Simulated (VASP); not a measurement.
# ZrHg (P4/mmm) in VASP: further runs

The runs below take ZrHg through single point, with r2SCAN.

Program: VASP 6.6.1. These are calculated values, not measurements. Logs are shortened: lines on timing, memory, paths and dates and some standing lists are left out, and cuts for length are marked.

### 1 The crystal as given

The structure is tetragonal, space group P4/mmm (No. 123). The conventional cell has a = 3.147 Å, b = 3.147 Å, c = 4.170 Å, α = 90.00°, β = 90.00°, γ = 90.00°. Zr (site symmetry 4/mmm) has 8 Hg at 3.05 Å and 4 Zr at 3.15 Å as nearest neighbours. Hg (site symmetry 4/mmm) is surrounded by 8 Zr at 3.05 Å and 4 Hg at 3.15 Å.

### 2 Single point, r2SCAN

File POSCAR:

```
ZrHg
1.0
    3.1470000000      0.0000000000      0.0000000000
    0.0000000000      3.1470000000      0.0000000000
    0.0000000000      0.0000000000      4.1700000000
Zr Hg
1 1
Direct
    0.5000000000      0.5000000000      0.5000000000
    0.0000000000      0.0000000000      0.0000000000
```

File INCAR.step1:

```
SYSTEM = ZrHg
PREC = Accurate
ENCUT = 520
ISMEAR = 0
SIGMA = 0.1
LREAL = .FALSE.
LASPH = .TRUE.
NELM = 60
NBANDS = 19
GGA = PE
ALGO = Normal
EDIFF = 1E-4
LWAVE = .TRUE.
LCHARG = .FALSE.
```

File INCAR.step2:

```
SYSTEM = ZrHg
PREC = Accurate
ENCUT = 520
EDIFF = 1E-7
ISMEAR = 0
SIGMA = 0.1
LREAL = .FALSE.
LASPH = .TRUE.
NELM = 60
ALGO = Normal
ISIF = 2
LWAVE = .FALSE.
LCHARG = .FALSE.
METAGGA = R2SCAN
LMIXTAU = .TRUE.
NBANDS = 19
ISTART = 1
```

File KPOINTS:

```
Automatic mesh
0
G
  6 6 4
  0 0 0
```

Potentials or basis: VASP PAW PBE potentials, release 64 (Zr_sv, Hg).

Run with:

```
> cat potpaw_PBE.64/Zr_sv/POTCAR potpaw_PBE.64/Hg/POTCAR > POTCAR
> cp INCAR.step1 INCAR
> mpirun -np 1 vasp_std > vasp.out
> cp INCAR.step2 INCAR
> mpirun -np 1 vasp_std > vasp.out
```

OUTCAR:

```text
SYSTEM = ZrHg
   PREC = Accurate
   ENCUT = 520
   EDIFF = 1E-7
   ISMEAR = 0
   LREAL = .FALSE.
   LASPH = .TRUE.
   NELM = 60
   ISIF = 2
   METAGGA = R2SCAN
   ISTART = 1

 ion  position               nearest neighbor table
   1  0.500  0.500  0.500-   2 3.05   2 3.05   2 3.05   2 3.05   2 3.05   2 3.05   2 3.05   2 3.05

   2  0.000  0.000  0.000-   1 3.05   1 3.05   1 3.05   1 3.05   1 3.05   1 3.05   1 3.05   1 3.05

  LATTYP: Found a simple tetragonal cell.
 ALAT       =     3.1470000000
 C/A-ratio  =     1.3250714967

  Lattice vectors:

 A1 = (   3.1470000000,   0.0000000000,   0.0000000000)
 A2 = (   0.0000000000,   3.1470000000,   0.0000000000)
 A3 = (   0.0000000000,   0.0000000000,   4.1700000000)

Analysis of symmetry for initial positions (statically):
=====================================================================
 Subroutine PRICEL returns:
 Original cell was already a primitive cell.

 Routine SETGRP: Setting up the symmetry group for a
 simple tetragonal supercell.

 Subroutine GETGRP returns: Found 16 space group operations
 (whereof 16 operations were pure point group operations)
 out of a pool of 16 trial point group operations.

The static configuration has the point symmetry D_4h.

Analysis of symmetry for dynamics (positions and initial velocities):
=====================================================================
 Subroutine PRICEL returns:
 Original cell was already a primitive cell.

 Routine SETGRP: Setting up the symmetry group for a
 simple tetragonal supercell.

 Subroutine GETGRP returns: Found 16 space group operations
 (whereof 16 operations were pure point group operations)
 out of a pool of 16 trial point group operations.

The dynamic configuration has the point symmetry D_4h.

 Subroutine INISYM returns: Found 16 space group operations
 (whereof 16 operations are pure point group operations),
 and found     1 'primitive' translations

----------------------------------------------------------------------------------------

                                     Primitive cell

  volume of cell :      41.2980

  direct lattice vectors                    reciprocal lattice vectors
     3.147000000  0.000000000  0.000000000     0.317762949  0.000000000  0.000000000
     0.000000000  3.147000000  0.000000000     0.000000000  0.317762949  0.000000000
     0.000000000  0.000000000  4.170000000     0.000000000  0.000000000  0.239808153

  length of vectors
     3.147000000  3.147000000  4.170000000     0.317762949  0.317762949  0.239808153

  position of ions in fractional coordinates (direct lattice)
     0.500000000  0.500000000  0.500000000
     0.000000000  0.000000000  0.000000000

  ion indices of the primitive-cell ions
   primitive index   ion index
                 1           1
                 2           2

----------------------------------------------------------------------------------------

 KPOINTS: Automatic mesh

Automatic generation of k-mesh.
 Grid dimensions read from file:
 generate k-points for:    6    6    4

 Generating k-lattice:

  Cartesian coordinates                     Fractional coordinates (reciprocal lattice)
     0.052960491  0.000000000  0.000000000     0.166666667  0.000000000  0.000000000
     0.000000000  0.052960491  0.000000000     0.000000000  0.166666667  0.000000000
     0.000000000  0.000000000  0.059952038     0.000000000  0.000000000  0.250000000

  Length of vectors
     0.052960491  0.052960491  0.059952038

  Shift w.r.t. Gamma in fractional coordinates (k-lattice)
     0.000000000  0.000000000  0.000000000

 Subroutine IBZKPT returns following result:
 ===========================================

 Found     30 irreducible k-points:

 Following reciprocal coordinates:
            Coordinates               Weight
  0.000000  0.000000  0.000000      1.000000
  0.166667  0.000000  0.000000      4.000000
  0.333333  0.000000  0.000000      4.000000
  0.500000  0.000000  0.000000      2.000000
  0.166667  0.166667  0.000000      4.000000
  0.333333  0.166667  0.000000      8.000000
[... 16 lines left out ...]
  0.333333  0.000000  0.500000      4.000000
  0.500000  0.000000  0.500000      2.000000
 [... further k-points ...]
   k-points           NKPTS =     30   k-points in BZ     NKDIM =     30   number of bands    NBANDS=     19
   number of dos      NEDOS =    301   number of ions     NIONS =      2
   total plane-waves  NPLWV =  18432
   dimension x,y,z NGX =    24 NGY =   24 NGZ =   32
   dimension x,y,z NGXF=    48 NGYF=   48 NGZF=   64
   ions per type =               1   1
   NGX,Y,Z   is equivalent  to a cutoff of  12.68, 12.68, 12.76 a.u.
   NGXF,Y,Z  is equivalent  to a cutoff of  25.36, 25.36, 25.51 a.u.
 SYSTEM =  ZrHg
   PREC   = accura    normal or accurate (medium, high low for compatibility)
   ISTART =      1    job   : 0-new  1-cont  2-samecut
   ICHARG =      0    charge: 1-file 2-atom 10-const
   ISPIN  =      1    spin polarized calculation?
   LNONCOLLINEAR =      F non collinear calculations
   LSORBIT =      F    spin-orbit coupling
   LASPH  =      T    aspherical Exc in radial PAW
   ENCUT  =  520.0 eV  38.22 Ry    6.18 a.u.   5.85  5.85  7.75*2*pi/ulx,y,z
   NELM   =     60;   NELMIN=  2; NELMDL=  0     # of ELM steps
   EDIFF  = 0.1E-06   stopping-criterion for ELM
   LREAL  =      F    real-space projection
   EDIFFG = 0.1E-05   stopping-criterion for IOM
   NSW    =      0    number of steps for IOM
   IBRION =     -1    ionic relax: 0-MD 1-quasi-New 2-CG
   NFREE  =      0    steps in history (QN), initial steepest desc. (CG)
   ISIF   =      2    stress and relaxation
   ISYM   =      2    0-nonsym 1-usesym 2-fastsym
   POTIM  = 0.5000    time-step for ionic-motion
   TEBEG  =    0.0;   TEEND  =   0.0 temperature during run
   PSTRESS=    0.0 pullay stress
   NELECT =      24.0000    total number of electrons
   NUPDOWN=      -1.0000    fix difference up-down
   EMIN   =  10.00;   EMAX   =-10.00  energy-range for DOS
   EFERMI =   0.00;   METHOD = LEGACY
   ISMEAR =     0;   SIGMA  =   0.10  broadening in eV -4-tet -1-fermi 0-gaus
   EFERMI_NEDOS =   21; number of points for ismear=-14 and -15
   IALGO  =     38    algorithm
   IMIX   =      4    mixing-type and parameters
     AMIX     =   0.40;   BMIX     =  1.00
     AMIX_MAG =   1.60;   BMIX_MAG =  1.00
  volume/ion in A,a.u.               =      20.65       139.35
  Fermi-wavevector in a.u.,A,eV,Ry     =   1.366162  2.581671 25.393879  1.866397
  Thomas-Fermi vector in A             =   2.492326
   LORBIT       =      0    0 simple, 1 ext, 2 COOP (PROOUT), +10 PAW based schemes
   METAGGA = R2SCAN    functional components
   LHFCALC =     F    Hartree Fock is set to
   AEXX    =    0.0000 exact exchange contribution
   IVDW    =     0    specifies the selected vdW correction
   LEPSILON=     F    determine dielectric tensor
   LRPA    =     F    only Hartree local field effects (RPA)
 non-spin polarized calculation
 Gauss-broadening in eV      SIGMA  =   0.10
  energy-cutoff  :      520.00
  volume of cell :       41.30
 maximum number of plane-waves:      1144
 NGX is ok and might be reduce to    24
   NGX = 11   NGY = 11   NGZ = 15

 number of electron      24.0000000 magnetization

 Free energy of the ion-electron system (eV)
  ---------------------------------------------------
  ext. energy  EPLUGINS =         0.00000000
  ---------------------------------------------------
  free energy    TOTEN  =       -72.55155384 eV

  energy without entropy =      -72.54566310  energy(sigma->0) =      -72.54860847

 E-fermi :   7.1361     XC(G=0): -12.6077

 val. band max:        7.1054952184   @ k =   0.1667   0.0000   0.0000
 cond. band min:       7.1661337769   @ k =   0.5000   0.5000   0.5000
 fundamental gap:      0.0606385585
 Fermi energy:         7.1361380376

 k-point     1 :       0.0000    0.0000    0.0000
  band No.  band energies     occupation
      1     -43.4864      2.00000
      2     -20.9671      2.00000
      3     -20.4469      2.00000
      4     -20.4469      2.00000
      5      -2.1063      2.00000
      6      -1.4743      2.00000
[... 11 lines left out ...]
     18      15.4116      0.00000
     19      16.4441      0.00000

 k-point     2 :       0.1667    0.0000    0.0000
  band No.  band energies     occupation
      1     -43.4705      2.00000
      2     -20.9506      2.00000
      3     -20.6183      2.00000
      4     -20.4332      2.00000
      5      -1.6457      2.00000
      6      -1.1651      2.00000
[... 11 lines left out ...]
     18      16.7960      0.00000
     19      17.0972      0.00000

 k-point     3 :       0.3333    0.0000    0.0000
  band No.  band energies     occupation
      1     -43.4386      2.00000
      2     -20.9478      2.00000
      3     -20.9174      2.00000
      4     -20.4056      2.00000
      5      -1.2933      2.00000
      6      -0.6994      2.00000
[... 11 lines left out ...]
     18      16.3100      0.00000
     19      19.5311      0.00000

 k-point     4 :       0.5000    0.0000    0.0000
  band No.  band energies     occupation
      1     -43.4225      2.00000
      2     -21.1066      2.00000
      3     -20.9007      2.00000
      4     -20.3918      2.00000
      5      -1.1865      2.00000
      6      -0.8333      2.00000
[... 407 lines left out ...]
     18      18.7016      0.00000
     19      19.6771      0.00000

 k-point    23 :       0.3333    0.0000    0.5000
  band No.  band energies     occupation
      1     -43.4372      2.00000
      2     -20.9554      2.00000
      3     -20.9342      2.00000
      4     -20.4029      2.00000
      5      -1.3609      2.00000
      6      -1.0652      2.00000
[... 11 lines left out ...]
     18      16.1521      0.00000
     19      19.4047      0.00000

 k-point    24 :       0.5000    0.0000    0.5000
  band No.  band energies     occupation
      1     -43.4215      2.00000
      2     -21.0886      2.00000
      3     -20.9303      2.00000
      4     -20.3876      2.00000
      5      -1.3683      2.00000
      6      -1.2830      2.00000
[... 11 lines left out ...]
     18      15.6212      0.00000
     19      19.2443      0.00000

 [... further k-points ...]

------------------------ aborting loop because EDIFF is reached ----------------------------------------

  FORCE on cell =-STRESS in cart. coord.  units (eV):
  Direction    XX          YY          ZZ          XY          YZ          ZX
  --------------------------------------------------------------------------------------
  -------------------------------------------------------------------------------------
  Total        1.2705244      1.2705244      0.3725572      0.0000000     -0.0000000      0.0000000
  in kB       49.2905958     49.2905958     14.4535331      0.0000000     -0.0000000      0.0000000
  external PRESSURE =      37.6782416 kB  Pullay stress =       0.0000000 kB

 VOLUME and BASIS-vectors are now :
 -----------------------------------------------------------------------------
  energy-cutoff  :      520.00
  volume of cell :       41.30
      direct lattice vectors                 reciprocal lattice vectors
     3.147000000  0.000000000  0.000000000     0.317762949  0.000000000  0.000000000
     0.000000000  3.147000000  0.000000000     0.000000000  0.317762949  0.000000000
     0.000000000  0.000000000  4.170000000     0.000000000  0.000000000  0.239808153

 POSITION                                       TOTAL-FORCE (eV/Angst)
 -----------------------------------------------------------------------------------
      1.57350      1.57350      2.08500         0.000000      0.000000      0.000000
      0.00000      0.00000      0.00000         0.000000      0.000000      0.000000
 -----------------------------------------------------------------------------------
    total drift:                                0.000000      0.000000     -0.000000

  FREE ENERGIE OF THE ION-ELECTRON SYSTEM (eV)
  ---------------------------------------------------
  free  energy   TOTEN  =       -72.5515538362 eV

  energy  without entropy=      -72.5456631000  energy(sigma->0) =      -72.54860847
```

Run time: 45 s. Hardware: 1 thread of Intel Xeon Platinum 8488C (Sapphire Rapids), shared host; peak memory 0.17 GiB.

Results:

```yaml
Free_energy: -72.5516 eV
Pressure: 3.8 GPa
Band_gap_on_the_k_mesh: none (metal or under the smearing width)
```

Caveat: the k mesh is coarse (spacing up to 0.38 Å⁻¹), so the values aren't converged; the PAW data sets were made with another functional, which shifts forces and pressure a little. Spin-orbit coupling is left out, which matters for the levels of Hg.

(Continued in part 2 of 2.)
